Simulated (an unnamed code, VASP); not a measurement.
# Zn23Sb8N24 (V_Zn hop (3.1 A)) in two plane-wave programs

Aim: how closely do two programs agree when they are given the same cell, functional and k mesh? The structure shown is the start of the unnamed-code relaxation below; VASP solves that cell, so the two are compared at the walk's first step. Other levels of theory on this material are compared in a session of their own.

Main program and level: unnamed code; plane waves, with VASP 6.6.1 beside it; PBEsol.

### 1. The starting structure

The cell holds 55 atoms: 23 Zn, 8 Sb and 24 N. Its edges and angles: a = 9.402 Å, b = 9.402 Å, c = 11.075 Å, α = 114.5°, β = 114.5°, γ = 88.1°. It derives from Zn3SbN3 (Zn3SbN3 (Cm)). Nearest the centre at fractional (0.761, 0.650, 0.340): N51 at 1.23 Å, Zn19 at 1.53 Å, N52 at 2.49 Å, Zn20 at 2.55 Å, N50 at 2.55 Å, Zn15 at 2.77 Å, N38 at 2.85 Å, Sb30 at 3.03 Å. The cell carries charge −2.

Structure file:

```xyz
55
Lattice="6.7597 -6.5343 0.0061 6.7597 6.5343 0.0061 -6.3964 0.0000 9.0407" Properties=species:S:1:pos:R:3 pbc="T T T"
Zn   -0.4060   -0.0278    3.9730
Zn    1.6200   -1.4610    2.1960
Zn    1.6270    1.4640    2.1580
Zn   -3.5830    0.0190    8.5170
Zn   -1.6040   -1.4290    6.7130
Zn   -1.6030    1.4710    6.7100
Zn    2.9810    3.2830    4.0120
Zn    4.9870    1.8490    2.1740
Zn    4.9620    4.7330    2.1780
Zn   -0.2150    3.2600    8.4790
Zn    1.7750    1.8400    6.7130
Zn    1.7870    4.6880    6.6830
Zn    2.9780   -3.2910    4.0060
Zn    4.9840   -4.7130    2.1460
Zn    4.9750   -1.8140    2.2030
Zn   -0.2210   -3.2630    8.4780
Zn    1.7860   -4.7450    6.6940
Zn    1.8160   -1.8180    6.7060
Zn    8.3760   -1.4220    2.1880
Zn    8.3400    1.4490    2.1930
Zn    3.1500   -0.0039    8.4820
Zn    5.1950   -1.4380    6.6940
Zn    5.1700    1.4770    6.7080
Sb    3.1320    0.0184    4.5400
Sb   -0.0174   -0.0040    9.0450
Sb    6.5120    3.2470    4.5390
Sb    9.7124    3.2670    0.0343
Sb    6.5490   -3.2800    4.5500
Sb    9.7334   -3.2390    0.0183
Sb    9.9110   -0.0107    4.5600
Sb    6.7280   -0.0126    9.0300
N    -0.0258    1.7430    3.1670
N    -0.0307   -1.7470    3.1750
N     1.4200   -0.0202    0.8520
N    -3.2750    1.7140    7.6790
N    -3.2390   -1.7520    7.6640
N    -1.7430    0.0237    5.3620
N     3.3390    5.0260    3.1610
N     3.3450    1.5120    3.1680
N     4.8280    3.2610    0.8290
N     0.1520    5.0080    7.6690
N     0.1230    1.5120    7.6670
N     1.6170    3.2380    5.3760
N     3.3140   -1.5090    3.1570
N     3.3550   -4.9990    3.1740
N     4.8030   -3.2720    0.8350
N     0.1190   -1.5090    7.6740
N     0.1550   -4.9940    7.6990
N     1.6020   -3.2640    5.3580
N     6.7300    1.7460    3.1810
N     6.6780   -1.7400    3.1620
N     8.2290   -0.0103    0.8680
N     3.5210    1.7430    7.7140
N     3.5290   -1.7110    7.6940
N     4.9810   -0.0196    5.3750
```

### 2. The unnamed code: relaxation, PBEsol

The unnamed code runs on its default PAW (the set named soft_2) files.

The two programs are compared at the cell with which this relaxation starts, whose forces are those of its first step.

The input, input.yaml:

```yaml
crystal:
  lattice:
    - [6.75971426, -6.53433939, 0.00612541]
    - [6.75971426, 6.53433939, 0.00612541]
    - [-6.39637934, 0.0, 9.04065438]
  atoms:
    - { symbol: Zn, position: [0.17849326, 0.17849326, 0.44043488] }
    - { symbol: Zn, position: [0.34319894, 0.12155238, 0.24001245] }
    - { symbol: Zn, position: [0.12155238, 0.34319894, 0.24001245] }
    - { symbol: Sb, position: [0.46963901, 0.46963901, 0.50000293] }
    - { symbol: "N", position: [0.02893677, 0.29398648, 0.34957044] }
    - { symbol: "N", position: [0.29398648, 0.02893677, 0.34957044] }
    - { symbol: "N", position: [0.15126316, 0.15126316, 0.09434241] }
    - { symbol: Zn, position: [0.17849326, 0.17849326, 0.94043488] }
    - { symbol: Zn, position: [0.34319894, 0.12155238, 0.74001245] }
    - { symbol: Zn, position: [0.12155238, 0.34319894, 0.74001245] }
    - { symbol: Sb, position: [0.46963901, 0.46963901, 1.00000293] }
    - { symbol: "N", position: [0.02893677, 0.29398648, 0.84957044] }
    - { symbol: "N", position: [0.29398648, 0.02893677, 0.84957044] }
    - { symbol: "N", position: [0.15126316, 0.15126316, 0.59434241] }
    - { symbol: Zn, position: [0.17849326, 0.67849326, 0.44043488] }
    - { symbol: Zn, position: [0.34319894, 0.62155238, 0.24001245] }
    - { symbol: Zn, position: [0.12155238, 0.84319894, 0.24001245] }
    - { symbol: Sb, position: [0.46963901, 0.96963901, 0.50000293] }
    - { symbol: "N", position: [0.02893677, 0.79398648, 0.34957044] }
    - { symbol: "N", position: [0.29398648, 0.52893677, 0.34957044] }
    - { symbol: "N", position: [0.15126316, 0.65126316, 0.09434241] }
    - { symbol: Zn, position: [0.17849326, 0.67849326, 0.94043488] }
    - { symbol: Zn, position: [0.34319894, 0.62155238, 0.74001245] }
    - { symbol: Zn, position: [0.12155238, 0.84319894, 0.74001245] }
    - { symbol: Sb, position: [0.46963901, 0.96963901, 1.00000293] }
    - { symbol: "N", position: [0.02893677, 0.79398648, 0.84957044] }
    - { symbol: "N", position: [0.29398648, 0.52893677, 0.84957044] }
    - { symbol: "N", position: [0.15126316, 0.65126316, 0.59434241] }
    - { symbol: Zn, position: [0.67849326, 0.17849326, 0.44043488] }
    - { symbol: Zn, position: [0.84319894, 0.12155238, 0.24001245] }
    - { symbol: Zn, position: [0.62155238, 0.34319894, 0.24001245] }
    - { symbol: Sb, position: [0.96963901, 0.46963901, 0.50000293] }
    - { symbol: "N", position: [0.52893677, 0.29398648, 0.34957044] }
    - { symbol: "N", position: [0.79398648, 0.02893677, 0.34957044] }
    - { symbol: "N", position: [0.65126316, 0.15126316, 0.09434241] }
    - { symbol: Zn, position: [0.67849326, 0.17849326, 0.94043488] }
    - { symbol: Zn, position: [0.84319894, 0.12155238, 0.74001245] }
    - { symbol: Zn, position: [0.62155238, 0.34319894, 0.74001245] }
    - { symbol: Sb, position: [0.96963901, 0.46963901, 1.00000293] }
    - { symbol: "N", position: [0.52893677, 0.29398648, 0.84957044] }
    - { symbol: "N", position: [0.79398648, 0.02893677, 0.84957044] }
    - { symbol: "N", position: [0.65126316, 0.15126316, 0.59434241] }
    - { symbol: Zn, position: [0.84319894, 0.62155238, 0.24001245] }
    - { symbol: Zn, position: [0.62155238, 0.84319894, 0.24001245] }
    - { symbol: Sb, position: [0.96963901, 0.96963901, 0.50000293] }
    - { symbol: "N", position: [0.52893677, 0.79398648, 0.34957044] }
    - { symbol: "N", position: [0.79398648, 0.52893677, 0.34957044] }
    - { symbol: "N", position: [0.65126316, 0.65126316, 0.09434241] }
    - { symbol: Zn, position: [0.67849326, 0.67849326, 0.94043488] }
    - { symbol: Zn, position: [0.84319894, 0.62155238, 0.74001245] }
    - { symbol: Zn, position: [0.62155238, 0.84319894, 0.74001245] }
    - { symbol: Sb, position: [0.96963901, 0.96963901, 1.00000293] }
    - { symbol: "N", position: [0.52893677, 0.79398648, 0.84957044] }
    - { symbol: "N", position: [0.79398648, 0.52893677, 0.84957044] }
    - { symbol: "N", position: [0.65126316, 0.65126316, 0.59434241] }
total_charge: -2
basis:
  ecutwfc: 420
  xc_grid: 2
hamiltonian:
  xc: pbesol
kpoints:
  mp_grid: { grid: [1, 1, 1], shift: [0.25, 0.25, 0.25] }
scf:
  occupations: { method: fixed }
  max_iter: 150
output:
  forces: true
relax:
  f_tol: 0.02
  max_steps: 70
  random_displacement: { amplitude: 0.03, seed: 4166 }
```

Command:

```console
> dft run input.yaml --threads 32 --pin off --max-ram 84787MiB --backend cuda --events-out ev --progress --plain --runs-dir out --max-vram 78GiB
```

Output:

```text
[...]
Engine: dft, aarch64-unknown-linux-gnu
[...]
Pseudopotential: Zn, paw, valence charge 12, recommended cutoff 420 eV (normal), Zn.paw
Pseudopotential: Sb, paw, valence charge 15, recommended cutoff 420 eV (normal), Sb.paw
Pseudopotential: N, paw, valence charge 5, recommended cutoff 420 eV (normal), N.paw
Functional definition: PBEsol
[...]
Crystal: 55 atoms, lattice volume = 799.168 Å³
Basis set: ecut = 420 eV, 15649 PW (Γ), exchange–correlation on 128×128×150 points (8 copies of the dense FFT grid, shifted against one another)
Bands: 314, of which v1, the nominal top of the filled ones, is band 259 counted from 1 (258 counted from 0)
[...]
k-points: 1
[...]
SCF 1 converged in 10 iterations: F = -135783.770156 eV  dr2 = 1.69e-6
[...]
relax step   1: F+E_penalty+E_count = -135783.77015633 eV  Δ(F+E_penalty+E_count) = +0.000e0 eV  max|allowed force component| = 1.346e0 eV/Å  Δτ_max = 0.0000 Å  (10 SCF iters, dr2 threshold 1.00e-5 eV [...]
[...]
SCF iter   1: F=—  HF=-135784.377377 eV  |F-HF|=—  |Δ(HF+E_count)|=         —  Δρ=5.04e-3  dr2=1.49e-1  ethr=2.89e-5  ⟨swp⟩=2.0  Hψ=1032  notcnv=0  defer=51
[...]
SCF iter   2: F=—  HF=-135784.353078 eV  |F-HF|=—  |Δ(HF+E_count)|=   2.43e-2  Δρ=2.42e-3  dr2=4.78e-2  ethr=2.88e-5  ⟨swp⟩=2.0  Hψ=478  notcnv=0  defer=53
[...]
SCF 2 converged in 6 iterations: F = -135784.344144 eV  dr2 = 3.29e-5
[...]
SCF 5 converged in 8 iterations: F = -135784.561419 eV  dr2 = 1.90e-8
relax step   5: F+E_penalty+E_count = -135784.56141864 eV  Δ(F+E_penalty+E_count) = -2.327e-3 eV  max|allowed force component| = 1.944e-2 eV/Å  Δτ_max = 0.0108 Å  (8 SCF iters, accepted)
SCF converged after 8 iterations
[...]
--- Relaxed structure (5 steps of the walk, 5 accepted, 0 SCFs on fresh bases) ---
[...]
```

Wall time 2.6 s (1 × NVIDIA GB200 (shared by up to 2 runs) with 32 threads of Arm Neoverse V2, shared host); peak memory 1.3 GiB.

### 3. VASP: single point, PBEsol, start cell

The same cell, functional and mesh now go to VASP, with its own data sets.

Lines of VASP's logs that name or quote its potential files are left out.

The input, INCAR:

```
SYSTEM = Zn23Sb8N24
PREC = Accurate
ENCUT = 520
EDIFF = 1E-06
NELM = 120
ISMEAR = 0
SIGMA = 0.01
LREAL = Auto
ALGO = Normal
GGA = PS
NELECT = 438
NBANDS = 264
LORBIT = 11
LWAVE = .FALSE.
LCHARG = .FALSE.
ISIF = 2
ISYM = 0
LASPH = .TRUE.
GGA_COMPAT = .FALSE.
EFERMI = MIDGAP
NCORE = 2
```

The input, POSCAR:

```
Zn23Sb8N24
1.0
    6.7597142595     -6.5343393903      0.0061254106
    6.7597142595      6.5343393903      0.0061254106
   -6.3963793386      0.0000000000      9.0406543823
Zn Sb N
23 8 24
Direct
    0.1799015838      0.1756471369      0.4392184404
    0.3463945205      0.1228065014      0.2425848681
    0.1211070050      0.3451541370      0.2383836245
    0.1791249243      0.1820326398      0.9418331242
    0.3418640018      0.1231731879      0.7422196638
    0.1198764187      0.3449948143      0.7418879419
    0.1789705497      0.6813931825      0.4431902548
    0.3408560263      0.6238226569      0.2398157097
    0.1185369151      0.8428641527      0.2402603763
    0.1781033574      0.6770061240      0.9372952161
    0.3415004118      0.6230897034      0.7418811964
    0.1228928435      0.8403333864      0.7385637766
    0.6814697753      0.1778228413      0.4425273117
    0.8412864367      0.1200199523      0.2367208736
    0.6217741410      0.3441638285      0.2430225889
    0.6767398596      0.1773779800      0.9371852766
    0.8451963341      0.1190326446      0.7397798233
    0.6240709221      0.3458484589      0.7411033054
    0.8423969751      0.6247774247      0.2410238089
    0.6203117856      0.8420633527      0.2415801179
    0.6767493466      0.6761570909      0.9372897729
    0.8441426355      0.6240744826      0.7394383509
    0.6199744357      0.8460110573      0.7409884234
    0.4675500187      0.4703659116      0.5015405620
    0.4720697446      0.4714560636      0.9998413981
    0.4702994101      0.9672126872      0.5010914539
    0.4697505747      0.9697246049      0.0028237161
    0.9730481518      0.4710846320      0.5023036942
    0.9682976103      0.4726086345      0.0010529631
    0.9719279573      0.9702904544      0.5030723355
    0.9705640793      0.9686358048      0.9975076165
    0.0303531037      0.2970977424      0.3500846394
    0.2974600047      0.0301032154      0.3509694549
    0.1510715964      0.1479802357      0.0940383460
    0.0283659462      0.2906724929      0.8491692563
    0.2954568440      0.0273348663      0.8475075414
    0.1497735412      0.1534005337      0.5928932473
    0.0275547857      0.7967220572      0.3490843508
    0.2972515697      0.5286445093      0.3498575339
    0.1507152745      0.6497710788      0.0911545401
    0.0291145615      0.7955271551      0.8477205750
    0.2943761027      0.5257690423      0.8475023986
    0.1529232399      0.6484591781      0.5941042514
    0.5255481309      0.2946143043      0.3486446926
    0.7965186662      0.0314834115      0.3505197758
    0.6490785772      0.1483393587      0.0918202879
    0.5256099015      0.2946760749      0.8482765835
    0.7962466377      0.0319765712      0.8510364922
    0.6483984729      0.1488835556      0.5921160232
    0.5302460415      0.7974497932      0.3509554932
    0.7921531374      0.5258676116      0.3488604307
    0.6544737095      0.6528974217      0.0951249521
    0.5303392776      0.7970839163      0.8523574359
    0.7941806853      0.5323332516      0.8501458227
    0.6508063378      0.6478067997      0.5936567459
```

The input, KPOINTS:

```
Points of the shifted mesh
1
Reciprocal
 0.2500000000  0.2500000000  0.2500000000 1
```

The projector-augmented-wave data sets are Zn, Sb and N (PBE family, release 64).

Command:

```console
> mpirun -np 8 vasp_std
```

Output:

```text
[banner, memory and clock lines left out]
running    8 mpi-ranks, on    1 nodes
[...]
|                                                                             |
|               ----> ADVICE to this user running VASP <----                  |
|                                                                             |
|     You enforced a specific xc type in the INCAR file but a different       |
|     [... a line on the potential file left out ...]
|     I HOPE YOU KNOW WHAT YOU ARE DOING!                                     |
|                                                                             |

 LDA part: xc-table for (Slater+PW92), standard interpolation
 POSCAR, INCAR and KPOINTS ok, starting setup
[...]
entering main loop
       N       E                     dE             d eps       ncg     rms          rms(c)
DAV:   1     0.498356748268E+04    0.49836E+04   -0.18572E+05   528   0.209E+03
DAV:   2     0.870761738156E+03   -0.41128E+04   -0.39488E+04   528   0.552E+02
DAV:   3    -0.165658901640E+03   -0.10364E+04   -0.96669E+03   568   0.230E+02
DAV:   4    -0.314371966838E+03   -0.14871E+03   -0.14528E+03   600   0.880E+01
DAV:   5    -0.320336928450E+03   -0.59650E+01   -0.59288E+01   584   0.185E+01BRMIX: very serious problems
 the old and the new charge density differ
 old charge density:   436.00000 new  438.00000
    0.533E+01
DAV:   6    -0.257739389291E+03    0.62598E+02   -0.18991E+02   832   0.913E+01    0.286E+01
DAV:   7    -0.266052518509E+03   -0.83131E+01   -0.96114E+01   568   0.243E+01    0.190E+01
DAV:   8    -0.265204666874E+03    0.84785E+00   -0.23812E+01   768   0.214E+01    0.900E+00
DAV:   9    -0.264058243607E+03    0.11464E+01   -0.49625E+00   712   0.124E+01    0.291E+00
[...]
DAV:  18    -0.264057254000E+03    0.45090E-05   -0.21592E-05   656   0.233E-02    0.107E-02
DAV:  19    -0.264057254608E+03   -0.60786E-06   -0.15890E-05   704   0.120E-02    0.464E-03
DAV:  20    -0.264057254869E+03   -0.26085E-06   -0.12540E-06   312   0.630E-03
   1 F= -.26405725E+03 E0= -.26405725E+03  d E =0.000000E+00
```

OUTCAR, selected parts (step 3):

```text
  Total       19.2864676     18.7156624     16.0880970     -0.4707074      0.1302183      0.1205418
  in kB       38.6656253     37.5212717     32.2535128     -0.9436771      0.2610624      0.2416629
  external PRESSURE =      36.1468033 kB  Pullay stress =       0.0000000 kB

 POSITION                                       TOTAL-FORCE (eV/Angst)
 -----------------------------------------------------------------------------------
     -0.40600     -0.02780      3.97300         0.289026      0.402263     -0.129525
      1.62000     -1.46100      2.19600        -0.170269      0.063207     -0.110143
      1.62700      1.46400      2.15800        -0.079862     -0.101958      0.146296
     -3.58300      0.01900      8.51700        -0.181494     -0.603997      0.107363
     -1.60400     -1.42900      6.71300         0.195713      0.097888     -0.478828
     -1.60300      1.47100      6.71000         0.015717     -0.079342     -0.432449
      2.98100      3.28300      4.01200         0.063735     -0.273515     -0.376773
      4.98700      1.84900      2.17400         0.901610     -0.461275      0.810023
      4.96200      4.73300      2.17800         0.668336     -0.238889     -0.099754
     -0.21500      3.26000      8.47900         0.014495      0.064862      0.103406
      1.77500      1.84000      6.71300         0.367137     -0.264926     -0.061595
      1.78700      4.68800      6.68300         0.230271      0.131260     -0.074915
      2.97800     -3.29100      4.00600        -0.032169      0.467153     -0.279877
      4.98400     -4.71300      2.14600         0.427884      0.071248      0.296245
[...]
-----------------------------------------------------------------------------------
    total drift:                               -0.015429     -0.007346     -0.010203

  FREE ENERGIE OF THE ION-ELECTRON SYSTEM (eV)
  ---------------------------------------------------
  free  energy   TOTEN  =      -264.0572548688 eV

  energy  without entropy=     -264.0572548688  energy(sigma->0) =     -264.05725487

[... 3 further parts left out ...]
[key lines of the parts left out:]
E-fermi :   4.5157
```

The run ends at a pressure of 3.61 GPa, with forces up to 2.0 eV/Å.

### 4. Differences

Known differences besides the potentials themselves: fixed occupations in the unnamed code, narrow Gaussian smearing in VASP; the cutoff is 420 eV in the unnamed code and 520 eV in VASP (PREC = Accurate, projectors in real space); the unnamed code makes its cores anew for this functional, VASP keeps those of its PBE data sets. Total energies have different zeros and are not compared.

Forces on 9 of the 55 atoms, those with the largest forces and the largest differences (eV/Å; atoms numbered as in POSCAR):

| atom | unnamed code x, y, z | VASP x, y, z |
| --- | --- | --- |
| Zn8 | 0.890, -0.440, 0.818 | 0.902, -0.461, 0.810 |
| Zn19 | -1.086, -0.333, 0.671 | -1.089, -0.357, 0.672 |
| Zn23 | 0.026, -0.853, -0.779 | 0.034, -0.841, -0.797 |
| Sb24 | 0.898, -0.356, 0.413 | 0.775, -0.369, 0.474 |
| Sb25 | -0.277, 0.052, 0.570 | -0.391, 0.057, 0.683 |
| Sb26 | -0.015, -0.884, -0.907 | -0.142, -0.877, -0.840 |
| Sb28 | -0.691, 1.220, -1.346 | -0.841, 1.227, -1.303 |
| Sb31 | -0.375, 0.141, 0.278 | -0.504, 0.139, 0.364 |
| N49 | 0.657, -0.024, 0.921 | 0.709, -0.022, 0.939 |

The forces differ by 40 meV/Å r.m.s., which is 9.4 % of the r.m.s. force of 0.422 eV/Å (both taken over all components). The cell carries a charge of -2 e against a uniform background, so its pressure also hangs on how the neutralising background is counted, and in a defect's cell a gap may be the spacing between its levels.

### 5. Summary of results

```yaml
r_m_s_force_difference_single_point_pbesol_start_cell: 9.4 % of the r.m.s. force
```

**Reading.** The r.m.s. force difference is 9.4 % of the r.m.s. force (single point, PBEsol, start cell), beyond the 3 % picked in this series as the mark of a large difference. The data sets hold unlike numbers of valence electrons (518 in the unnamed code and 438 in VASP), so part of the differences may come from the potentials. What causes the difference of the single point, PBEsol, start cell pair stays open here. 7 further pairs of this series are not shown here. Such differences can come from data sets, numerical settings and the points named under the comparisons, not from the functional's error against experiment.

[Lines on the potential files, build, host, timing and source positions are cut from VASP's logs without a mark.]

[Logs are printed without paths, hosts, clocks, repeated set-up lines and the standing remarks that a program may print on its own settings, such as how far it seeks lower states.]

[Hosts, paths, dates, database ids (printed as entryN), source tags and the programs' standing remarks are cut or masked in the printed files.]

[VASP runs that did not converge can be left out without a line of their own.]
